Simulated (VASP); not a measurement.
# GaIr (Pm-3m) in VASP: settings compared

One crystal, GaIr, is run at these levels: PBE+D3(BJ)+U, RPBE; tasks: band structure, phonons.

Everything below comes from runs of VASP 6.6.1. Logs are shortened: lines on timing, memory, paths and dates and some standing lists are left out, and cuts for length are marked.

### Step 1. The crystal as given

Symmetry: Pm-3m, No. 221, cubic system. The conventional cell has a = 3.004 Å, b = 3.004 Å, c = 3.004 Å, α = 90.00°, β = 90.00°, γ = 90.00°. Ir (site symmetry m-3m) has 8 Ga at 2.60 Å as nearest neighbours. Ga (site symmetry m-3m) is surrounded by 8 Ir at 2.60 Å.

### Step 2. Band structure, PBE+D3(BJ)+U (volume scaled by 1.04)

INCAR reads:

```
PREC = Accurate
ENCUT = 900
EDIFF = 1E-7
ISMEAR = -5
SIGMA = 0.02
LREAL = False
LASPH = True
NELM = 100
ALGO = Fast
ISIF = 2
LWAVE = False
LCHARG = False
LMAXMIX = 4
LDAU = True
LDAUTYPE = 1
LDAUL = 2 -1
LDAUU = 1 0
LDAUJ = 0.5 0
LDAUPRINT = 1
GGA = PE
IVDW = 12
```

GaIr.cif reads:

```cif
data_GaIr
_cell_length_a 3.04353085
_cell_length_b 3.04353085
_cell_length_c 3.04353085
_cell_angle_alpha 90.00000000
_cell_angle_beta 90.00000000
_cell_angle_gamma 90.00000000
_space_group_name_H-M_alt 'Pm-3m'
_space_group_name_Hall '-P 4 2 3'
_space_group_IT_number 221
loop_
_space_group_symop_operation_xyz
'x,y,z'
'-x,-y,-z'
'-y,x,z'
'y,-x,-z'
'-x,-y,z'
'x,y,-z'
'y,-x,z'
'-y,x,-z'
'x,-y,-z'
'-x,y,z'
'-y,-x,-z'
'y,x,z'
'-x,y,-z'
'x,-y,z'
'y,x,-z'
'-y,-x,z'
'z,x,y'
'-z,-x,-y'
'z,-y,x'
'-z,y,-x'
'z,-x,-y'
'-z,x,y'
'z,y,-x'
'-z,-y,x'
'-z,x,-y'
'z,-x,y'
'-z,-y,-x'
'z,y,x'
'-z,-x,y'
'z,x,-y'
'-z,y,x'
'z,-y,-x'
'y,z,x'
'-y,-z,-x'
'x,z,-y'
'-x,-z,y'
'-y,z,-x'
'y,-z,x'
'-x,z,y'
'x,-z,-y'
'-y,-z,x'
'y,z,-x'
'-x,-z,-y'
'x,z,y'
'y,-z,-x'
'-y,z,x'
'x,-z,y'
'-x,z,-y'
loop_
_atom_site_label
_atom_site_type_symbol
_atom_site_symmetry_multiplicity
_atom_site_Wyckoff_symbol
_atom_site_fract_x
_atom_site_fract_y
_atom_site_fract_z
_atom_site_occupancy
Ir1 Ir 1 b 0.5000000000 0.5000000000 0.5000000000 1
Ga1 Ga 1 a 0.0000000000 0.0000000000 0.0000000000 1
```

KPOINTS reads:

```
Automatic mesh
0
Gamma
  9 9 9
```

POSCAR reads:

```
Ir Ga
 1.0000000000000000
     3.0435308499999998    0.0000000000000000    0.0000000000000000
     0.0000000000000000    3.0435308499999998    0.0000000000000000
     0.0000000000000000    0.0000000000000000    3.0435308499999998
 Ir  Ga 
   1   1
Cartesian
  1.5217654249999999  1.5217654249999999  1.5217654249999999
  0.0000000000000000  0.0000000000000000  0.0000000000000000
```

KPOINTS_OPT reads:

```
path GXMGRX,MR
15
line-mode
reciprocal
 0.0000000000  0.0000000000  0.0000000000  G
 0.0000000000  0.5000000000  0.0000000000  X

 0.0000000000  0.5000000000  0.0000000000  X
 0.5000000000  0.5000000000  0.0000000000  M

 0.5000000000  0.5000000000  0.0000000000  M
 0.0000000000  0.0000000000  0.0000000000  G

 0.0000000000  0.0000000000  0.0000000000  G
 0.5000000000  0.5000000000  0.5000000000  R

 0.5000000000  0.5000000000  0.5000000000  R
 0.0000000000  0.5000000000  0.0000000000  X

 0.5000000000  0.5000000000  0.0000000000  M
 0.5000000000  0.5000000000  0.5000000000  R
```

Potentials or basis: VASP PAW PBE potentials, release 64 (Ir, Ga_h).

Run with:

```sh
ase convert -i cif -o vasp GaIr.cif POSCAR
cat potpaw_PBE.64/Ir/POTCAR potpaw_PBE.64/Ga_h/POTCAR > POTCAR
mpirun -np 1 vasp_std > vasp.out
```

OUTCAR:

```text
PREC = Accurate
   ENCUT = 900
   EDIFF = 1E-7
   ISMEAR = -5
   LREAL = False
   LASPH = True
   NELM = 100
   ISIF = 2
   GGA = PE
   IVDW = 12
 IVDW          = 12

 ion  position               nearest neighbor table
   1  0.500  0.500  0.500-   2 2.64   2 2.64   2 2.64   2 2.64   2 2.64   2 2.64   2 2.64   2 2.64

   2  0.000  0.000  0.000-   1 2.64   1 2.64   1 2.64   1 2.64   1 2.64   1 2.64   1 2.64   1 2.64

  LATTYP: Found a simple cubic cell.
 ALAT       =     3.0435308500

  Lattice vectors:

 A1 = (   3.0435308500,   0.0000000000,   0.0000000000)
 A2 = (   0.0000000000,   3.0435308500,   0.0000000000)
 A3 = (   0.0000000000,   0.0000000000,   3.0435308500)

Analysis of symmetry for initial positions (statically):
=====================================================================
 Subroutine PRICEL returns:
 Original cell was already a primitive cell.

 Routine SETGRP: Setting up the symmetry group for a
 simple cubic supercell.

 Subroutine GETGRP returns: Found 48 space group operations
 (whereof 48 operations were pure point group operations)
 out of a pool of 48 trial point group operations.

The static configuration has the point symmetry O_h .

Analysis of symmetry for dynamics (positions and initial velocities):
=====================================================================
 Subroutine PRICEL returns:
 Original cell was already a primitive cell.

 Routine SETGRP: Setting up the symmetry group for a
 simple cubic supercell.

 Subroutine GETGRP returns: Found 48 space group operations
 (whereof 48 operations were pure point group operations)
 out of a pool of 48 trial point group operations.

The dynamic configuration has the point symmetry O_h .

 Subroutine INISYM returns: Found 48 space group operations
 (whereof 48 operations are pure point group operations),
 and found     1 'primitive' translations

----------------------------------------------------------------------------------------

                                     Primitive cell

  volume of cell :      28.1925
[... 158 lines left out ...]
  o =  0.6489  v =  0.0000  0.0000  0.0000  0.0000  0.0000  0.0000  0.0000  1.0000  0.0000 -0.0046      0.0000  0.0000  0.0000  0.0000  0.0000  0.0000  0.0000  0.0000  0.0000  0.0000
  o =  0.6489  v =  0.0000  0.0000  0.0046 -0.0000  1.0000  0.0000  0.0000  0.0000  0.0000  0.0000      0.0000  0.0000  0.0000  0.0000  0.0000  0.0000  0.0000  0.0000  0.0000  0.0000
  o =  0.6489  v =  0.0000  0.0000  0.0000  0.0000  0.0000  0.0000  0.0000  0.0046 -0.0000  1.0000      0.0000  0.0000  0.0000  0.0000  0.0000  0.0000  0.0000  0.0000  0.0000  0.0000
  o =  0.7862  v =  1.0000  0.0000  0.0000  0.0000  0.0000  0.0000  0.0000  0.0000  0.0000  0.0000      0.0000  0.0000  0.0000  0.0000  0.0000  0.0000  0.0000  0.0000  0.0000  0.0000
  o =  0.7862  v =  0.0000  0.0000  0.0000  0.0000  0.0000  1.0000  0.0000  0.0000  0.0000  0.0000      0.0000  0.0000  0.0000  0.0000  0.0000  0.0000  0.0000  0.0000  0.0000  0.0000
  o =  0.7862  v =  0.0000  0.0000  0.0000  0.0000  0.0000  0.0000  0.8579 -0.0000 -0.5138 -0.0000      0.0000  0.0000  0.0000  0.0000  0.0000  0.0000  0.0000  0.0000  0.0000  0.0000
  o =  0.7862  v =  0.0000  0.8579 -0.0000 -0.5138 -0.0000  0.0000  0.0000  0.0000  0.0000  0.0000      0.0000  0.0000  0.0000  0.0000  0.0000  0.0000  0.0000  0.0000  0.0000  0.0000
  o =  0.7862  v =  0.0000  0.0000  0.0000  0.0000  0.0000  0.0000  0.5138 -0.0000  0.8579  0.0000      0.0000  0.0000  0.0000  0.0000  0.0000  0.0000  0.0000  0.0000  0.0000  0.0000
  o =  0.7862  v =  0.0000  0.5138 -0.0000  0.8579  0.0000  0.0000  0.0000  0.0000  0.0000  0.0000      0.0000  0.0000  0.0000  0.0000  0.0000  0.0000  0.0000  0.0000  0.0000  0.0000

 number of electron      22.0000013 magnetization

 Free energy of the ion-electron system (eV)
  ---------------------------------------------------
  ext. energy  EPLUGINS =         0.00000000
  ---------------------------------------------------
  free energy    TOTEN  =       -12.01049382 eV

  energy without entropy =      -12.01049382  energy(sigma->0) =      -12.01049382

 E-fermi :  10.4631     XC(G=0): -13.2113

 val. band max:       10.4652783118   @ k =   0.4444   0.4444   0.3333
 cond. band min:      10.4585258281   @ k =   0.4444   0.4444   0.0000
 fundamental gap:     -0.0067524837
 Fermi energy:        10.4631217725

 k-point     1 :       0.0000    0.0000    0.0000
  band No.  band energies     occupation
      1      -4.9357      2.00000
      2      -4.9357      2.00000
      3      -4.6993      2.00000
      4      -4.6993      2.00000
      5      -4.6993      2.00000
      6      -2.0341      2.00000
      7       5.5455      2.00000
      8       5.5455      2.00000
      9       9.0312      2.00000
     10       9.0312      2.00000
     11       9.0312      2.00000
     12      14.4015      0.00000
     13      14.4015      0.00000
     14      14.4015      0.00000
[... 401 lines left out ...]
      2      -4.7982      2.00000
      3      -4.7899      2.00000
      4      -4.7727      2.00000
      5      -4.6111      2.00000
      6       2.2950      2.00000
      7       4.7305      2.00000
      8       6.2469      2.00000
      9       6.9250      2.00000
     10       8.2100      2.00000
     11       8.6078      2.00000
     12      10.9529     -0.00147
     13      13.9480      0.00000
     14      15.4804      0.00000
     15      18.5122      0.00000

 [... further k-points ...]

------------------------ aborting loop because EDIFF is reached ----------------------------------------

 Edisp (eV)   -1.12093

 E8    (eV) :    -0.5240

  FORCE on cell =-STRESS in cart. coord.  units (eV):
  Direction    XX          YY          ZZ          XY          YZ          ZX
  --------------------------------------------------------------------------------------
  -------------------------------------------------------------------------------------
  Total      -0.69212    -0.69212    -0.69212     0.00000     0.00000     0.00000
  in kB     -39.33292   -39.33292   -39.33292     0.00000     0.00000     0.00000
  external pressure =      -39.33 kB  Pullay stress =        0.00 kB

 VOLUME and BASIS-vectors are now :
 -----------------------------------------------------------------------------
  energy-cutoff  :      900.00
  volume of cell :       28.19
      direct lattice vectors                 reciprocal lattice vectors
     3.043530850  0.000000000  0.000000000     0.328565751  0.000000000  0.000000000
     0.000000000  3.043530850  0.000000000     0.000000000  0.328565751  0.000000000
     0.000000000  0.000000000  3.043530850     0.000000000  0.000000000  0.328565751

 POSITION                                       TOTAL-FORCE (eV/Angst)
 -----------------------------------------------------------------------------------
      1.52177      1.52177      1.52177         0.000000      0.000000      0.000000
      0.00000      0.00000      0.00000         0.000000      0.000000      0.000000
 -----------------------------------------------------------------------------------
    total drift:                               -0.000000     -0.000000     -0.000000

  FREE ENERGIE OF THE ION-ELECTRON SYSTEM (eV)
  ---------------------------------------------------
  free  energy   TOTEN  =       -13.1314241999 eV

  energy  without entropy=      -13.1314241999  energy(sigma->0) =      -13.13142420
```

stdout:

```text
POSCAR found type information on POSCAR IrGa
 POSCAR found :  2 types and       2 ions
 scaLAPACK will be used
 LDA part: xc-table for (Slater+PW92), standard interpolation
 POSCAR, INCAR and KPOINTS ok, starting setup
 FFT: planning ... GRIDC
[... 36 lines left out ...]
|                                                                             |
|     Tetrahedron method does not include variations of the Fermi             |
|     occupations, so forces and stress will be inaccurate. We suggest        |
|     using a different smearing scheme ISMEAR = 1 or 2 for metals in         |
|     relaxations.                                                            |
|                                                                             |
 -----------------------------------------------------------------------------
```

Wall time 88 s (1 thread of AMD EPYC 7R13 (Zen 3), shared host); peak memory 0.19 GiB.

What came out:

```yaml
Free_energy: -13.1314 eV
Pressure: -3.9 GPa
Band_gap_along_the_path: none (metal or under the smearing width)
Dispersion_energy_per_atom: -0.560 eV
```

Levels at the corners of the path, in eV from the Fermi level:
```
point  band 7  band 8  band 9  band 10  band 11  band 12  band 13  band 14  band 15
    Γ   -4.92   -4.92   -1.43    -1.43    -1.43     3.94     3.94     3.94     9.08
    X   -8.04   -4.59   -3.50    -3.50    -1.38     0.30     8.83    10.78    10.79
    X   -8.04   -4.59   -3.50    -3.50    -1.38     0.30     8.83    10.78    10.79
    M   -4.67   -3.19   -3.19    -2.55    -2.55    -0.13     2.84     3.35     8.39
    M   -4.67   -3.19   -3.19    -2.55    -2.55    -0.13     2.84     3.35     8.39
    Γ   -4.92   -4.92   -1.43    -1.43    -1.43     3.94     3.94     3.94     9.08
    Γ   -4.92   -4.92   -1.43    -1.43    -1.43     3.94     3.94     3.94     9.08
    R   -6.42   -6.42   -1.58    -0.04    -0.04     3.58     3.58     3.58     6.23
    R   -6.42   -6.42   -1.58    -0.04    -0.04     3.58     3.58     3.58     6.23
    X   -8.04   -4.59   -3.50    -3.50    -1.38     0.30     8.83    10.78    10.79
    M   -4.67   -3.19   -3.19    -2.55    -2.55    -0.13     2.84     3.35     8.39
    R   -6.42   -6.42   -1.58    -0.04    -0.04     3.58     3.58     3.58     6.23
```

Eigenvalues of the final occupation matrices:
```
    site  spin  trace               eigenvalues
site 1 d     1   3.66  0.65 0.65 0.79 0.79 0.79
site 1 d     2   3.66  0.65 0.65 0.79 0.79 0.79
```

Caveat: spin-orbit coupling is left out, which moves the levels of the heavy elements; U without spin polarisation on a metal has little footing; pairwise dispersion overbinds metals, which lowers pressure and volume; the U is typed as a test and isn't derived for this compound; tetrahedron occupations give inexact forces and stress in metals.

[end of part 1 of 2]
